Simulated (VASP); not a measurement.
# ZnAg (Pm-3m) in VASP: notebook, part 2 of 3

VASP 6.6.1. The steps go on from the part before.

## Step 3: Vibrations by perturbation theory, PBEsol (volume scaled by 0.985)

INCAR reads:

```
ALGO = Normal
EDIFF = 1E-8
ENCUT = 520
GGA = PS
IBRION = 8
ISIF = 2
ISMEAR = -1
LASPH = T
LCHARG = T
LREAL = F
LWAVE = F
NBANDS = 18
NELM = 100
NSW = 1
PREC = Accurate
SIGMA = 0.1
```

KPOINTS reads:

```
k-points
0
Gamma
  12 12 12
```

POSCAR reads:

```
ZnAg
1.0
    3.1026994015      0.0000000000      0.0000000000
    0.0000000000      3.1026994015      0.0000000000
    0.0000000000      0.0000000000      3.1026994015
Zn Ag
1 1
Direct
    0.5000000000      0.5000000000      0.5000000000
    0.0000000000      0.0000000000      0.0000000000
```

Potentials or basis: VASP PAW PBE potentials, release 64 (Zn, Ag).

Launch:

```bash
cat potpaw_PBE.64/Zn/POTCAR potpaw_PBE.64/Ag/POTCAR > POTCAR
mpirun -np 1 vasp_std > vasp.out
```

OUTCAR:

```text
EDIFF = 1E-8
   ENCUT = 520
   GGA = PS
   IBRION = 8
   ISIF = 2
   ISMEAR = -1
   LASPH = T
   LREAL = F
   NELM = 100
   NSW = 1
   PREC = Accurate

 ion  position               nearest neighbor table
   1  0.500  0.500  0.500-   2 2.69   2 2.69   2 2.69   2 2.69   2 2.69   2 2.69   2 2.69   2 2.69

   2  0.000  0.000  0.000-   1 2.69   1 2.69   1 2.69   1 2.69   1 2.69   1 2.69   1 2.69   1 2.69

  LATTYP: Found a simple cubic cell.
 ALAT       =     3.1026994015

  Lattice vectors:

 A1 = (   3.1026994015,   0.0000000000,   0.0000000000)
 A2 = (   0.0000000000,   3.1026994015,   0.0000000000)
 A3 = (   0.0000000000,   0.0000000000,   3.1026994015)

Analysis of symmetry for initial positions (statically):
=====================================================================
 Subroutine PRICEL returns:
 Original cell was already a primitive cell.

 Routine SETGRP: Setting up the symmetry group for a
 simple cubic supercell.

 Subroutine GETGRP returns: Found 48 space group operations
 (whereof 48 operations were pure point group operations)
 out of a pool of 48 trial point group operations.

The static configuration has the point symmetry O_h .

Analysis of symmetry for dynamics (positions and initial velocities):
=====================================================================
 Subroutine PRICEL returns:
 Original cell was already a primitive cell.

 Routine SETGRP: Setting up the symmetry group for a
 simple cubic supercell.

 Subroutine GETGRP returns: Found 48 space group operations
 (whereof 48 operations were pure point group operations)
 out of a pool of 48 trial point group operations.

The dynamic configuration has the point symmetry O_h .

 Subroutine INISYM returns: Found 48 space group operations
 (whereof 48 operations are pure point group operations),
 and found     1 'primitive' translations

----------------------------------------------------------------------------------------

                                     Primitive cell

  volume of cell :      29.8689

  direct lattice vectors                    reciprocal lattice vectors
     3.102699401  0.000000000  0.000000000     0.322299994  0.000000000  0.000000000
     0.000000000  3.102699401  0.000000000     0.000000000  0.322299994  0.000000000
     0.000000000  0.000000000  3.102699401     0.000000000  0.000000000  0.322299994

  length of vectors
     3.102699401  3.102699401  3.102699401     0.322299994  0.322299994  0.322299994

  position of ions in fractional coordinates (direct lattice)
     0.500000000  0.500000000  0.500000000
     0.000000000  0.000000000  0.000000000

  ion indices of the primitive-cell ions
   primitive index   ion index
                 1           1
                 2           2

[... 125 lines left out ...]
 fundamental gap:      0.0461880506
 Fermi energy:         6.7362440280

 k-point     1 :       0.0000    0.0000    0.0000
  band No.  band energies     occupation
      1      -3.1370      2.00000
      2      -1.3460      2.00000
      3      -1.3460      2.00000
      4      -0.6459      2.00000
      5      -0.6459      2.00000
      6      -0.6459      2.00000
[... 481 lines left out ...]
      5      -0.4689      2.00000
      6       0.3476      2.00000
[... 10 lines left out ...]
     17      20.9173      0.00000
     18      21.3909      0.00000

 [... further k-points ...]

------------------------ aborting loop because EDIFF is reached ----------------------------------------

  FORCE on cell =-STRESS in cart. coord.  units (eV):
  Direction    XX          YY          ZZ          XY          YZ          ZX
  --------------------------------------------------------------------------------------
  -------------------------------------------------------------------------------------
  Total        0.3677558      0.3677558      0.3677558      0.0000000     -0.0000000      0.0000000
  in kB       19.7265445     19.7265445     19.7265445      0.0000000     -0.0000000      0.0000000
  external PRESSURE =      19.7265445 kB  Pullay stress =       0.0000000 kB

 VOLUME and BASIS-vectors are now :
 -----------------------------------------------------------------------------
  energy-cutoff  :      520.00
  volume of cell :       29.87
      direct lattice vectors                 reciprocal lattice vectors
     3.102699401  0.000000000  0.000000000     0.322299994  0.000000000  0.000000000
     0.000000000  3.102699401  0.000000000     0.000000000  0.322299994  0.000000000
     0.000000000  0.000000000  3.102699401     0.000000000  0.000000000  0.322299994

 POSITION                                       TOTAL-FORCE (eV/Angst)
 -----------------------------------------------------------------------------------
      1.55135      1.55135      1.55135         0.000000      0.000000      0.000000
      0.00000      0.00000      0.00000         0.000000      0.000000      0.000000
 -----------------------------------------------------------------------------------
    total drift:                                0.000000      0.000000     -0.000000

  FREE ENERGIE OF THE ION-ELECTRON SYSTEM (eV)
  ---------------------------------------------------
  free  energy   TOTEN  =        -5.0231336209 eV

  energy  without entropy=       -5.0064114970  energy(sigma->0) =       -5.01477256

[... ionic steps 2 to 3 ...]

--------------------------------------- Ionic step        4  -------------------------------------------

------------------------ aborting loop because EDIFF is reached ----------------------------------------

[... ionic steps 5 to 6 ...]

--------------------------------------- Ionic step        7  -------------------------------------------

 Free energy of the ion-electron system (eV)
  ---------------------------------------------------
  ---------------------------------------------------
  free energy    TOTEN  =        -0.29231635 eV

  energy without entropy =       -0.29231635

------------------------ aborting loop because EDIFF is reached ----------------------------------------

 INTERNAL STRAIN TENSOR  FOR ION    2  DIRECTION 1   (eV/Angst):
 -----------------------------------------------------------------------------
     0.00451  0.00000 -0.00000
     0.00000 -0.00349 -0.00000
     0.00000 -0.00000 -0.00349

 INTERNAL STRAIN TENSOR FOR ION    2 for displacements in x,y,z  (eV/Angst):
          X           Y           Z          XY          YZ          ZX
  --------------------------------------------------------------------------------
  x     0.00000     0.00000     0.00000     0.00000     0.00000     0.00000
  y     0.00000     0.00000     0.00000     0.00000     0.00000     0.00000
  z     0.00000     0.00000     0.00000     0.00000     0.00000     0.00000

 SECOND DERIVATIVES (NOT SYMMETRIZED)
 ------------------------------------
               1X          1Y          1Z          2X          2Y          2Z
  1X    -4.157235   -0.000000   -0.000000    4.157235    0.000000    0.000000
  1Y    -0.000000   -4.157235   -0.000000    0.000000    4.157235    0.000000
  1Z     0.000000    0.000000   -4.157235   -0.000000   -0.000000    4.157235
  2X     4.224376   -0.000000    0.000000   -4.224376    0.000000   -0.000000
  2Y    -0.000000    4.224376    0.000000    0.000000   -4.224376   -0.000000
  2Z     0.000000   -0.000000    4.224376   -0.000000    0.000000   -4.224376

 Eigenvectors and eigenvalues of the dynamical matrix
 ----------------------------------------------------

   1 f  =    5.010955 THz    31.484762 2PiTHz  167.147483 cm-1    20.723637 meV
             X         Y         Z           dx          dy          dz
      1.551350  1.551350  1.551350     0.001812    0.786643   -0.000000
      0.000000  0.000000  0.000000    -0.001422   -0.617404    0.000000
[... 21 lines left out ...]
   6 f/i=    0.019495 THz     0.122493 2PiTHz    0.650298 cm-1     0.080627 meV
             X         Y         Z           dx          dy          dz
      1.551350  1.551350  1.551350    -0.115005    0.606600   -0.000000
      0.000000  0.000000  0.000000    -0.146530    0.772877    0.000000

--------------------------------------------------------------------------------------------------------

 ELASTIC MODULI CONTR FROM IONIC RELAXATION (kBar)
 Direction    XX          YY          ZZ          XY          YZ          ZX
 --------------------------------------------------------------------------------
 XX           0.0000      0.0000      0.0000      0.0000      0.0000      0.0000
 YY           0.0000      0.0000      0.0000      0.0000      0.0000      0.0000
 ZZ           0.0000      0.0000      0.0000      0.0000      0.0000      0.0000
 XY           0.0000      0.0000      0.0000      0.0000      0.0000      0.0000
 YZ           0.0000      0.0000      0.0000      0.0000      0.0000      0.0000
 ZX           0.0000      0.0000      0.0000      0.0000      0.0000      0.0000
 --------------------------------------------------------------------------------
```

OSZICAR:

```text
N       E                     dE             d eps       ncg     rms          rms(c)
DAV:   1     0.125677580819E+03    0.12568E+03   -0.11513E+04  3160   0.169E+03
[... 42 lines left out ...]
RMM:   7    -0.292319893378E+00    0.24567E-04   -0.88600E-08 12253   0.193E-03    0.139E-04
RMM:   8    -0.292318044150E+00    0.18492E-05   -0.44889E-09 12830   0.333E-04    0.961E-05
RMM:   9    -0.292316716560E+00    0.13276E-05   -0.33428E-09 12690   0.198E-04    0.266E-05
RMM:  10    -0.292316300460E+00    0.41610E-06    0.28248E-10 12931   0.835E-05    0.369E-06
RMM:  11    -0.292316318440E+00   -0.17980E-07    0.71118E-10 13020   0.357E-05    0.276E-06
RMM:  12    -0.292316357272E+00   -0.38832E-07   -0.26456E-10 11180   0.232E-05    0.500E-07
RMM:  13    -0.292316352100E+00    0.51715E-08    0.23060E-10  7362   0.195E-05    0.419E-07
 Linear response finished
```

Run time: 2 min. Hardware: 1 thread of Intel Xeon 6975P-C (Granite Rapids), shared host; peak memory 0.37 GiB.

Results:

| Quantity | Value |
| --- | --- |
| Highest phonon frequency at Γ, LO-TO splitting left out | 167 cm⁻¹ |

Phonon frequencies in cm⁻¹ (negative: imaginary):
```tsv
q point	frequencies
(0.000, 0.000, 0.000)	-1 -1 -1 167 167 167
```

Caveat: the cell differs from its parent crystal (volume scaled by 0.985); the cell wasn't relaxed at this level first, which shifts response properties; the PAW data sets were made with another functional, which shifts forces and pressure a little.

## Step 4: Vibrations by perturbation theory, PBEsol

This run uses another cell than the first one, of 15.16 Å³/atom, 1.015 times its volume.

INCAR reads:

```
PREC     = Accurate       # precision mode
ENCUT    = 520            # plane-wave cutoff, eV
EDIFF    = 1E-8           # SCF threshold, eV
ISMEAR   = -1             # smearing method
SIGMA    = 0.1            # smearing width, eV
LREAL    = False          # projectors in reciprocal space
LASPH    = True           # aspherical terms in the spheres
NELM     = 100            # most SCF steps
ALGO     = Normal         # electronic algorithm
ISIF     = 2              # what is computed and relaxed
LWAVE    = False          # write WAVECAR
LCHARG   = False          # write CHGCAR
GGA      = PS             # functional
NBANDS   = 18             # bands
IBRION   = 8              # ionic algorithm
NSW      = 1              # ionic steps
```

KPOINTS reads:

```
regular mesh
0
Gamma
  12 12 12
```

POSCAR reads:

```
ZnAg
1.0
    3.1183698664      0.0000000000      0.0000000000
    0.0000000000      3.1183698664      0.0000000000
    0.0000000000      0.0000000000      3.1183698664
Zn Ag
1 1
Direct
    0.5000000000      0.5000000000      0.5000000000
    0.0000000000      0.0000000000      0.0000000000
```

Potentials or basis: VASP PAW PBE potentials, release 64 (Zn, Ag).

Launch:

```bash
cat potpaw_PBE.64/Zn/POTCAR potpaw_PBE.64/Ag/POTCAR > POTCAR
mpirun -np 1 vasp_std > vasp.out
```

OUTCAR:

```text
PREC = Accurate
   ENCUT = 520
   EDIFF = 1E-8
   ISMEAR = -1
   LREAL = False
   LASPH = True
   NELM = 100
   ISIF = 2
   GGA = PS
   IBRION = 8
   NSW = 1

 ion  position               nearest neighbor table
   1  0.500  0.500  0.500-   2 2.70   2 2.70   2 2.70   2 2.70   2 2.70   2 2.70   2 2.70   2 2.70

   2  0.000  0.000  0.000-   1 2.70   1 2.70   1 2.70   1 2.70   1 2.70   1 2.70   1 2.70   1 2.70

  LATTYP: Found a simple cubic cell.
 ALAT       =     3.1183698664

  Lattice vectors:
[... 760 lines left out ...]
               1X          1Y          1Z          2X          2Y          2Z
  1X    -3.821821   -0.000000   -0.000000    3.821821    0.000000    0.000000
  1Y    -0.000000   -3.821821    0.000000    0.000000    3.821821   -0.000000
  1Z    -0.000000   -0.000000   -3.821821    0.000000    0.000000    3.821821
  2X     3.907125   -0.000000    0.000000   -3.907125    0.000000   -0.000000
  2Y     0.000000    3.907125    0.000000   -0.000000   -3.907125   -0.000000
  2Z    -0.000000   -0.000000    3.907125    0.000000    0.000000   -3.907125

 Eigenvectors and eigenvalues of the dynamical matrix
 ----------------------------------------------------

   1 f  =    4.810147 THz    30.223048 2PiTHz  160.449249 cm-1    19.893163 meV
             X         Y         Z           dx          dy          dz
      1.559185  1.559185  1.559185     0.785734    0.000000   -0.000000
      0.000000  0.000000  0.000000    -0.618564   -0.000000    0.000000
[... 21 lines left out ...]
   6 f/i=    0.025804 THz     0.162130 2PiTHz    0.860724 cm-1     0.106716 meV
             X         Y         Z           dx          dy          dz
      1.559185  1.559185  1.559185    -0.618564    0.000000    0.000000
      0.000000  0.000000  0.000000    -0.785734    0.000000    0.000000

--------------------------------------------------------------------------------------------------------

 ELASTIC MODULI CONTR FROM IONIC RELAXATION (kBar)
 Direction    XX          YY          ZZ          XY          YZ          ZX
 --------------------------------------------------------------------------------
 XX           0.0000      0.0000      0.0000      0.0000      0.0000      0.0000
 YY           0.0000      0.0000      0.0000      0.0000      0.0000      0.0000
 ZZ           0.0000      0.0000      0.0000      0.0000      0.0000      0.0000
 XY           0.0000      0.0000      0.0000      0.0000      0.0000      0.0000
 YZ           0.0000      0.0000      0.0000      0.0000      0.0000      0.0000
 ZX           0.0000      0.0000      0.0000      0.0000      0.0000      0.0000
 --------------------------------------------------------------------------------
```

It took 1.7 min on 1 thread of Intel Xeon 6975P-C (Granite Rapids), shared host; peak memory 0.36 GiB.

What came out:

| Property | Result |
| --- | --- |
| Highest phonon frequency at Γ, LO-TO splitting left out | 160 cm⁻¹ |

Phonon frequencies in cm⁻¹ (negative: imaginary):
```tsv
q point	frequencies
(0.000, 0.000, 0.000)	-1 -1 -1 160 160 160
```

Caveat: the PAW data sets were made with another functional, which shifts forces and pressure a little.

(Part 2 of 3 ends here.)
